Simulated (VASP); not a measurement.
# Be3Pd (I4/mmm) in VASP: further runs

Be3Pd is run at these levels: r2SCAN; tasks: single point, relaxation of cell and atoms.

Program: VASP 6.6.1. These are calculated values, not measurements. Logs are shortened: lines on timing, memory, paths and dates and some standing lists are left out, and cuts for length are marked.

### Step 1. The cell of the first run

The structure is tetragonal, space group I4/mmm (No. 139). Conventional cell: a = 3.284 Å, b = 3.284 Å, c = 7.113 Å, α = 90.00°, β = 90.00°, γ = 90.00°. Be (site symmetry -4m2) has 8 Be at 2.32 to 2.42 Å and 4 Pd at 2.42 Å within 3.1 Å. Within 3.1 Å of Be (site symmetry 4/mmm) lie 4 Pd at 2.32 Å and 8 Be at 2.42 Å. Within 3.1 Å of Pd (site symmetry 4/mmm) lie 12 Be at 2.32 to 2.42 Å.

### Step 2. Single point, r2SCAN

Input file POSCAR:

```
Be3Pd
1.0
    4.2474136664     -0.0031302254      0.0000001575
    1.7110138996      3.8875395930      0.0000001575
   -2.9792138692     -1.9422047400      2.3222097497
Be Pd
3 1
Direct
    0.7500000000      0.2500000000      0.5000000000
    0.2500000000      0.7500000000      0.5000000000
    0.5000000000      0.5000000000      0.0000000000
    0.0000000000      0.0000000000      0.0000000000
```

Input file INCAR.step1:

```
PREC = Accurate
ENCUT = 520
ISMEAR = 1
SIGMA = 0.1
LREAL = False
LASPH = True
NELM = 80
NBANDS = 16
GGA = PE
ALGO = Normal
EDIFF = 1E-4
LWAVE = True
LCHARG = False
```

Input file INCAR.step2:

```
PREC = Accurate
ENCUT = 520
EDIFF = 1E-6
ISMEAR = 1
SIGMA = 0.1
LREAL = False
LASPH = True
NELM = 80
ALGO = Normal
ISIF = 2
LWAVE = False
LCHARG = False
METAGGA = R2SCAN
LMIXTAU = True
NBANDS = 16
ISTART = 1
```

Input file KPOINTS:

```
regular mesh
0
Gamma
  10 10 10
```

Potentials or basis: VASP PAW PBE potentials, release 64 (Be, Pd).

On the command line:

```sh
cat potpaw_PBE.64/Be/POTCAR potpaw_PBE.64/Pd/POTCAR > POTCAR
cp INCAR.step1 INCAR
mpirun -np 1 vasp_std > vasp.out
cp INCAR.step2 INCAR
mpirun -np 1 vasp_std > vasp.out
```

OUTCAR:

```text
PREC = Accurate
   ENCUT = 520
   EDIFF = 1E-6
   ISMEAR = 1
   LREAL = False
   LASPH = True
   NELM = 80
   ISIF = 2
   METAGGA = R2SCAN
   ISTART = 1

 ion  position               nearest neighbor table
   1  0.750  0.250  0.500-   2 2.32   2 2.32   2 2.32   2 2.32   4 2.42   4 2.42   4 2.42   4 2.42

   2  0.250  0.750  0.500-   1 2.32   1 2.32   1 2.32   1 2.32   4 2.42   4 2.42   4 2.42   4 2.42

   3  0.500  0.500  0.000-   4 2.32   4 2.32   4 2.32   4 2.32
   4  0.000  0.000  0.000-   3 2.32   3 2.32   3 2.32   3 2.32   2 2.42   1 2.42   2 2.42   1 2.42
                             1 2.42   2 2.42   2 2.42   1 2.42

  LATTYP: Found a body centered tetragonal cell.
 ALAT       =     3.2841007455
 C/A-ratio  =     2.1658196320

  Lattice vectors:

 A1 = (   4.2474136664,  -0.0031302254,   0.0000001575)
 A2 = (   1.7110138996,   3.8875395930,   0.0000001575)
 A3 = (  -2.9792138692,  -1.9422047400,   2.3222097497)

Analysis of symmetry for initial positions (statically):
=====================================================================
 Subroutine PRICEL returns:
 Original cell was already a primitive cell.

 Routine SETGRP: Setting up the symmetry group for a
 body centered tetragonal supercell.

 Subroutine GETGRP returns: Found 16 space group operations
 (whereof 16 operations were pure point group operations)
 out of a pool of 16 trial point group operations.

The static configuration has the point symmetry D_4h.

Analysis of symmetry for dynamics (positions and initial velocities):
=====================================================================
 Subroutine PRICEL returns:
 Original cell was already a primitive cell.

 Routine SETGRP: Setting up the symmetry group for a
 body centered tetragonal supercell.

 Subroutine GETGRP returns: Found 16 space group operations
 (whereof 16 operations were pure point group operations)
 out of a pool of 16 trial point group operations.

The dynamic configuration has the point symmetry D_4h.

 Subroutine INISYM returns: Found 16 space group operations
 (whereof 16 operations are pure point group operations),
 and found     1 'primitive' translations

----------------------------------------------------------------------------------------

                                     Primitive cell

[... 87 lines left out ...]
   ICHARG =      0    charge: 1-file 2-atom 10-const
   ISPIN  =      1    spin polarized calculation?
   LNONCOLLINEAR =      F non collinear calculations
   LSORBIT =      F    spin-orbit coupling
   LASPH  =      T    aspherical Exc in radial PAW
   ENCUT  =  520.0 eV  38.22 Ry    6.18 a.u.   7.90  7.90  7.90*2*pi/ulx,y,z
   NELM   =     80;   NELMIN=  2; NELMDL=  0     # of ELM steps
   EDIFF  = 0.1E-05   stopping-criterion for ELM
   LREAL  =      F    real-space projection
[... 7 lines left out ...]
   TEBEG  =    0.0;   TEEND  =   0.0 temperature during run
   PSTRESS=    0.0 pullay stress
   NELECT =      16.0000    total number of electrons
   NUPDOWN=      -1.0000    fix difference up-down
   EMIN   =  10.00;   EMAX   =-10.00  energy-range for DOS
   EFERMI =   0.00;   METHOD = LEGACY
   ISMEAR =     1;   SIGMA  =   0.10  broadening in eV -4-tet -1-fermi 0-gaus
   EFERMI_NEDOS =   21; number of points for ismear=-14 and -15
   IALGO  =     38    algorithm
   IMIX   =      4    mixing-type and parameters
     AMIX     =   0.40;   BMIX     =  1.00
     AMIX_MAG =   1.60;   BMIX_MAG =  1.00
  volume/ion in A,a.u.               =       9.59        64.71
  Fermi-wavevector in a.u.,A,eV,Ry     =   1.223210  2.311531 20.357609  1.496242
  Thomas-Fermi vector in A             =   2.358329
   LORBIT       =      0    0 simple, 1 ext, 2 COOP (PROOUT), +10 PAW based schemes
   METAGGA = R2SCAN    functional components
   LHFCALC =     F    Hartree Fock is set to
   AEXX    =    0.0000 exact exchange contribution
   IVDW    =     0    specifies the selected vdW correction
   LEPSILON=     F    determine dielectric tensor
   LRPA    =     F    only Hartree local field effects (RPA)
 non-spin polarized calculation
 Methfessel and Paxton  Order N= 1 SIGMA  =   0.10
  energy-cutoff  :      520.00
  volume of cell :       38.36
 maximum number of plane-waves:      1050
   NGX = 15   NGY = 15   NGZ = 15

 number of electron      16.0000001 magnetization

 Free energy of the ion-electron system (eV)
  ---------------------------------------------------
  ext. energy  EPLUGINS =         0.00000000
  ---------------------------------------------------
  free energy    TOTEN  =       -37.22907607 eV

  energy without entropy =      -37.22966529  energy(sigma->0) =      -37.22927247

 E-fermi :   8.4489     XC(G=0): -12.5452

 val. band max:        8.4255033665   @ k =  -0.3000  -0.3000   0.1000
 cond. band min:       8.5384641191   @ k =  -0.4000   0.5000   0.4000
 fundamental gap:      0.1129607526
 Fermi energy:         8.4488921488

 k-point     1 :       0.0000    0.0000    0.0000
  band No.  band energies     occupation
      1      -2.4415      2.00000
      2       2.7700      2.00000
      3       3.1693      2.00000
      4       3.6407      2.00000
      5       3.6407      2.00000
      6       4.6876      2.00000
[... 433 lines left out ...]
      3       3.1695      2.00000
      4       3.4387      2.00000
      5       3.8183      2.00000
      6       4.1332      2.00000
[... 8 lines left out ...]
     15      21.2376      0.00000
     16      21.8417      0.00000

 [... further k-points ...]

------------------------ aborting loop because EDIFF is reached ----------------------------------------

  FORCE on cell =-STRESS in cart. coord.  units (eV):
  Direction    XX          YY          ZZ          XY          YZ          ZX
  --------------------------------------------------------------------------------------
  -------------------------------------------------------------------------------------
  Total        1.0501541      1.0499865      1.0498626      0.0001900     -0.0000000     -0.0000000
  in kB       43.8653830     43.8583817     43.8532070      0.0079378     -0.0000000     -0.0000000
  external PRESSURE =      43.8589906 kB  Pullay stress =       0.0000000 kB

 VOLUME and BASIS-vectors are now :
 -----------------------------------------------------------------------------
  energy-cutoff  :      520.00
  volume of cell :       38.36
      direct lattice vectors                 reciprocal lattice vectors
     4.247413666 -0.003130225  0.000000158     0.235361043 -0.103588926  0.215312153
     1.711013900  3.887539593  0.000000158     0.000189503  0.257148692  0.215312153
    -2.979213869 -1.942204740  2.322209750    -0.000000016 -0.000000010  0.430624293

 POSITION                                       TOTAL-FORCE (eV/Angst)
 -----------------------------------------------------------------------------------
      2.12371     -0.00157      1.16111        -0.000000      0.000000      0.000000
      0.85551      1.94377      1.16111         0.000000     -0.000000     -0.000000
      2.97921      1.94220      0.00000        -0.000000      0.000000      0.000000
      0.00000      0.00000      0.00000        -0.000000      0.000000      0.000000
 -----------------------------------------------------------------------------------
    total drift:                               -0.000000      0.000000     -0.000000

  FREE ENERGIE OF THE ION-ELECTRON SYSTEM (eV)
  ---------------------------------------------------
  free  energy   TOTEN  =       -37.2290760652 eV

  energy  without entropy=      -37.2296652874  energy(sigma->0) =      -37.22927247
```

OUTCAR.step1:

```text
PREC = Accurate
   ENCUT = 520
   ISMEAR = 1
   LREAL = False
   LASPH = True
[... 687 lines left out ...]
      2.12371     -0.00157      1.16111         0.000000      0.000000      0.000000
      0.85551      1.94377      1.16111        -0.000000     -0.000000     -0.000000
      2.97921      1.94220      0.00000        -0.000000     -0.000000     -0.000000
      0.00000      0.00000      0.00000        -0.000000     -0.000000     -0.000000
 -----------------------------------------------------------------------------------
    total drift:                               -0.000000      0.000000     -0.000000

  FREE ENERGIE OF THE ION-ELECTRON SYSTEM (eV)
  ---------------------------------------------------
  free  energy   TOTEN  =       -17.7320604260 eV

  energy  without entropy=      -17.7322492004  energy(sigma->0) =      -17.73212335
```

OSZICAR.step1:

```text
N       E                     dE             d eps       ncg     rms          rms(c)
DAV:   1     0.520868939694E+02    0.52087E+02   -0.67223E+03  3264   0.885E+02
DAV:   2    -0.180051211843E+02   -0.70092E+02   -0.62615E+02  4280   0.189E+02
DAV:   3    -0.196001884008E+02   -0.15951E+01   -0.15862E+01  4304   0.287E+01
DAV:   4    -0.196158821588E+02   -0.15694E-01   -0.15691E-01  3896   0.344E+00
DAV:   5    -0.196163053195E+02   -0.42316E-03   -0.42316E-03  4368   0.515E-01    0.130E+01
DAV:   6    -0.183793118494E+02    0.12370E+01   -0.88935E+00  3512   0.347E+01    0.572E+00
DAV:   7    -0.177671308618E+02    0.61218E+00   -0.16058E+00  3328   0.156E+01    0.129E+00
DAV:   8    -0.177435186381E+02    0.23612E-01   -0.52132E-02  4024   0.167E+00    0.858E-01
DAV:   9    -0.177321090839E+02    0.11410E-01   -0.76302E-03  3984   0.114E+00    0.691E-02
DAV:  10    -0.177320604260E+02    0.48658E-04   -0.53801E-04  3984   0.236E-01
   1 F= -.17732060E+02 E0= -.17732123E+02  d E =0.188774E-03
```

Run time: 4.3 min. Hardware: 1 thread of Intel Xeon 8259CL, shared host; peak memory 0.23 GiB.

Results:

* Free energy: -37.2291 eV
* Pressure: 4.4 GPa
* Band gap on the k mesh: zero (bands 8 and 9 overlap by 5.24 eV)

Caveat: the cell stands under pressure; the PAW data sets were made with another functional, which shifts forces and pressure a little.

### Step 3. Single point, r2SCAN

This run uses another cell than the first one, of 9.70 Å³/atom.

Input file POSCAR:

```
Be3Pd
1.0
    4.2645239329     -0.0025386779      0.0000001582
    1.7184593308      3.9029563599      0.0000001582
   -2.9914917183     -1.9502088974      2.3310584237
Be Pd
3 1
Direct
    0.7500000000      0.2500000000      0.5000000000
    0.2500000000      0.7500000000      0.5000000000
    0.5000000000      0.5000000000      0.0000000000
    0.0000000000      0.0000000000      0.0000000000
```

Input file INCAR.step1:

```
SYSTEM = Be3Pd
  PREC = Accurate
  ENCUT = 520
  ISMEAR = 1
  SIGMA = 0.1
  LREAL = .False.
  LASPH = .True.
  NELM = 60
  NBANDS = 16
  GGA = PE
  ALGO = Normal
  EDIFF = 1E-4
  LWAVE = .True.
  LCHARG = .False.
```

Input file INCAR.step2:

```
SYSTEM = Be3Pd
  PREC = Accurate
  ENCUT = 520
  EDIFF = 1E-7
  ISMEAR = 1
  SIGMA = 0.1
  LREAL = .False.
  LASPH = .True.
  NELM = 60
  ALGO = Normal
  ISIF = 2
  LWAVE = .False.
  LCHARG = .False.
  METAGGA = R2SCAN
  LMIXTAU = .True.
  NBANDS = 16
  ISTART = 1
```

Input file KPOINTS:

```
Automatic mesh
0
Gamma
  10 10 10
  0 0 0
```

Potentials or basis: VASP PAW PBE potentials, release 64 (Be, Pd).

On the command line:

```sh
cat potpaw_PBE.64/Be/POTCAR potpaw_PBE.64/Pd/POTCAR > POTCAR
cp INCAR.step1 INCAR
mpirun -np 1 vasp_std > vasp.out
cp INCAR.step2 INCAR
mpirun -np 1 vasp_std > vasp.out
```

Run time: 6 min. Hardware: 1 thread of Intel Xeon 8259CL, shared host; peak memory 0.23 GiB.

The run converged. Its results:

| Property | Result |
| --- | --- |
| Free energy | -37.2386 eV |
| Pressure | 2.4 GPa |
| Band gap on the k mesh | zero (bands 8 and 9 overlap by 5.22 eV) |

Levels at points of the mesh, in eV from the Fermi level:
```csv
k point,band 5,band 6,band 7,band 8,band 9,band 10,band 11,band 12
"(0.00, 0.00, 0.00)",-4.75,-3.73,-1.96,3.64,3.64,4.34,4.34,6.07
"(0.50, 0.00, 0.00)",-4.33,-4.02,-2.48,-1.01,1.57,4.62,5.98,7.70
"(0.50, 0.50, 0.00)",-4.07,-3.74,-2.92,-2.79,-1.14,3.97,4.06,6.43
"(0.50, 0.50, 0.50)",-3.86,-3.86,-3.68,-0.29,-0.29,6.98,8.43,8.91
```

Caveat: the PAW data sets were made with another functional, which shifts forces and pressure a little.

### Step 4. Single point, r2SCAN

This run uses another cell than the first one, of 9.82 Å³/atom.

Input file POSCAR:

```
Be3Pd
1.0
    4.2825727501     -0.0019487204      0.0000001589
    1.7262820227      3.9192325187      0.0000001589
   -3.0044274732     -1.9586419558      2.3404209888
Be Pd
3 1
Direct
    0.7500000000      0.2500000000      0.5000000000
    0.2500000000      0.7500000000      0.5000000000
    0.5000000000      0.5000000000      0.0000000000
    0.0000000000      0.0000000000      0.0000000000
```

Input file INCAR.step1:

```
SYSTEM = Be3Pd
PREC = Accurate
ENCUT = 520
ISMEAR = 1
SIGMA = 0.1
LREAL = .FALSE.
LASPH = .TRUE.
NELM = 80
NBANDS = 16
GGA = PE
ALGO = Normal
EDIFF = 1E-4
LWAVE = .TRUE.
LCHARG = .FALSE.
```

Input file INCAR.step2:

```
SYSTEM = Be3Pd
PREC = Accurate
ENCUT = 520
EDIFF = 1E-7
ISMEAR = 1
SIGMA = 0.1
LREAL = .FALSE.
LASPH = .TRUE.
NELM = 80
ALGO = Normal
ISIF = 2
LWAVE = .FALSE.
LCHARG = .FALSE.
METAGGA = R2SCAN
LMIXTAU = .TRUE.
NBANDS = 16
ISTART = 1
```

Input file KPOINTS:

```
regular mesh
0
G
  10 10 10
  0 0 0
```

On the command line:

```sh
cat potpaw_PBE.64/Be/POTCAR potpaw_PBE.64/Pd/POTCAR > POTCAR
cp INCAR.step1 INCAR
mpirun -np 1 vasp_std > vasp.out
cp INCAR.step2 INCAR
mpirun -np 1 vasp_std > vasp.out
```

Run time: 6.1 min. Hardware: 1 thread of Intel Xeon 8259CL, shared host; peak memory 0.23 GiB.

Results (log left out):

| Property | Result |
| --- | --- |
| Free energy | -37.2427 eV |
| Pressure | 0.3 GPa |
| Band gap on the k mesh | zero (bands 8 and 9 overlap by 5.20 eV) |

Levels at points of the mesh, in eV from the Fermi level:
```tsv
k point	band 5	band 6	band 7	band 8	band 9	band 10	band 11	band 12
(0.00, 0.00, 0.00)	-4.70	-3.69	-1.94	3.63	3.63	4.30	4.30	6.03
(0.50, 0.00, 0.00)	-4.28	-3.98	-2.47	-1.01	1.54	4.60	5.92	7.65
(0.50, 0.50, 0.00)	-4.04	-3.69	-2.90	-2.76	-1.14	3.90	3.98	6.38
(0.50, 0.50, 0.50)	-3.82	-3.82	-3.64	-0.27	-0.27	6.92	8.39	8.85
```

Caveat: the PAW data sets were made with another functional, which shifts forces and pressure a little.

### Step 5. Relaxation of cell and atoms, r2SCAN

This run uses another cell than the first one, of 9.93 Å³/atom.

Input file POSCAR:

```
Be3Pd
1.0
    4.2994950000      0.0000000000      0.0000000000
    1.7348933661      3.9339296210      0.0000000000
   -3.0171943573     -1.9669649241      2.3480299088
Be Pd
3 1
Direct
    0.7500000000      0.2500000000      0.5000000000
    0.2500000000      0.7500000000      0.5000000000
    0.5000000000      0.5000000000      0.0000000000
    0.0000000000      0.0000000000      0.0000000000
```

Input file INCAR.step1:

```
PREC = Accurate ; ENCUT = 600
ISMEAR = 1 ; SIGMA = 0.1
LREAL = False ; LASPH = True
NELM = 80 ; GGA = PE
ALGO = Normal ; EDIFF = 1E-4
LWAVE = True ; LCHARG = False
```

Input file INCAR.step2:

```
PREC = Accurate ; ENCUT = 600
EDIFF = 1E-6 ; ISMEAR = 1
SIGMA = 0.1 ; LREAL = False
LASPH = True ; NELM = 80
ALGO = Normal ; ISIF = 3
LWAVE = False ; LCHARG = False
METAGGA = R2SCAN ; LMIXTAU = True
IBRION = 2 ; NSW = 80
EDIFFG = -0.01 ; ISTART = 1
```

Input file KPOINTS:

```
Automatic mesh
0
Gamma
  10 10 10
```

On the command line:

```sh
cat potpaw_PBE.64/Be/POTCAR potpaw_PBE.64/Pd/POTCAR > POTCAR
cp INCAR.step1 INCAR
mpirun -np 1 vasp_std > vasp.out
cp INCAR.step2 INCAR
mpirun -np 1 vasp_std > vasp.out
```

It took 17 min on 1 thread of Intel Xeon 8259CL, shared host; peak memory 0.27 GiB.

Results (log left out):

| Property | Result |
| --- | --- |
| Free energy | -37.2423 eV |
| Relaxed volume | 9.84 Å³/atom |
| Relaxed cell | a = 4.286 Å, b = 4.286 Å, c = 4.286 Å, α = 134.55°, β = 134.55°, γ = 66.22° |
| Space group after relaxing (to 0.1 Å) | I4/mmm (No. 139) |
| Energy gained by relaxing | 0.4 meV/atom |
| Ionic steps | 3 |
| Pressure after relaxing | 0.0 GPa |
| Band gap on the k mesh | zero (bands 8 and 9 overlap by 5.20 eV) |

Stress tensor (GPa, compression positive):
```
-0.03 -0.06  0.00
-0.06  0.02  0.00
 0.00  0.00  0.07
```

The path:
| step | energy change (eV) | largest force (eV/Å) | pressure (GPa) | volume (Å³) |
| --- | --- | --- | --- | --- |
| 1 | 0.0000 | 0.0000 | -1.35 | 39.71 |
| 2 | -0.0012 | 0.0000 | 0.60 | 39.24 |
| 3 | -0.0015 | 0.0000 | 0.02 | 39.37 |

Final structure:
```yaml
crystal:
  lattice:
    - [4.28640, -0.00080, 0.00000]
    - [1.72887, 3.92227, 0.00000]
    - [-3.00764, -1.96073, 2.34155]
  atoms:
    - { symbol: Be, position: [0.75000, 0.25000, 0.50000] }
    - { symbol: Be, position: [0.25000, 0.75000, 0.50000] }
    - { symbol: Be, position: [0.50000, 0.50000, 0.00000] }
    - { symbol: Pd, position: [0.00000, 0.00000, 0.00000] }
```

Levels at points of the mesh, in eV from the Fermi level:
| k point | band 4 | band 5 | band 6 | band 7 | band 8 | band 9 | band 10 | band 11 | band 12 |
| --- | --- | --- | --- | --- | --- | --- | --- | --- | --- |
| (0.00, 0.00, 0.00) | -4.69 | -4.69 | -3.69 | -1.94 | 3.62 | 3.62 | 4.29 | 4.29 | 6.03 |
| (0.50, 0.00, 0.00) | -4.98 | -4.28 | -3.97 | -2.47 | -1.01 | 1.53 | 4.60 | 5.92 | 7.64 |
| (0.50, 0.50, 0.00) | -4.52 | -4.03 | -3.68 | -2.90 | -2.75 | -1.14 | 3.89 | 3.96 | 6.36 |
| (0.50, 0.50, 0.50) | -3.82 | -3.82 | -3.82 | -3.64 | -0.26 | -0.26 | 6.92 | 8.38 | 8.84 |

Caveat: the PAW data sets were made with another functional, which shifts forces and pressure a little.

### Step 6. The runs side by side

| task | cell | cutoff (eV) | gap on the mesh (eV) | pressure (GPa) |
| --- | --- | --- | --- | --- |
| single point | a = 4.247 Å, angles 134.5, 134.5, 66.3°, 4 atoms | 520 | none | 4.4 |
| single point | a = 4.265 Å, angles 134.5, 134.5, 66.3°, 4 atoms | 520 | none | 2.4 |
| single point | a = 4.283 Å, angles 134.5, 134.5, 66.3°, 4 atoms | 520 | none | 0.3 |
| relaxation of cell and atoms | relaxed from a = 4.299 Å, angles 134.6, 134.6, 66.2°, 4 atoms | 600 | none | 0.0 |

Alike in all rows: level r2SCAN; potentials or basis VASP PAW PBE potentials, release 64 (Be, Pd); no spin polarisation; k mesh 10 × 10 × 10; smearing methfessel-paxton 0.1 eV.

Caveats: the PAW data sets were made with another functional, which shifts forces and pressure a little; the cell stands under pressure (at least some runs).

Absolute energies hang on the potentials; compare differences alone.

The gap in the log of VASP goes by the Fermi energy; the results here count the filled bands.